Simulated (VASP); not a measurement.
Q: What does PBE GGA, VASP's PBE PAW potentials (set 64) in VASP give for K (bcc)?

A: 
* **space group**: Im-3m (229)
* **cell**: a = b = c = 5.280 Å, α = β = γ = 90.00°
* **volume per atom**: 73.60 Å^3/atom
* **band gap (over mesh and band path)**: none (metal, semimetal or under 0.01 eV)
* **Hill bulk modulus**: 3.6 GPa
* **density**: 0.88 g/cm³
* **C11**: 3.6 GPa
* **C12**: 3.6 GPa
* **C44**: 3.1 GPa
Measured: a 5.212 Å at 0 K (the cell used here is 1.3 % longer, but was set and not computed), as given by Gábor I. Csonka et al., Physical Review B (2009), arXiv:0903.4037 [low-temperature or extrapolated to 0 K; zero-point anharmonic expansion removed]. Finite-difference elastic constants of metals are sensitive to mesh and smearing. Here C11 and C12 come out almost equal on an 11×11×11 k-mesh, which would leave almost no resistance to tetragonal shear. Real bcc K does resist it, so the difference C11 − C12 isn't reliable, nor is any shear modulus or Poisson's ratio averaged from these constants.

The compound is K in the bcc structure. The cell was not relaxed at this level.
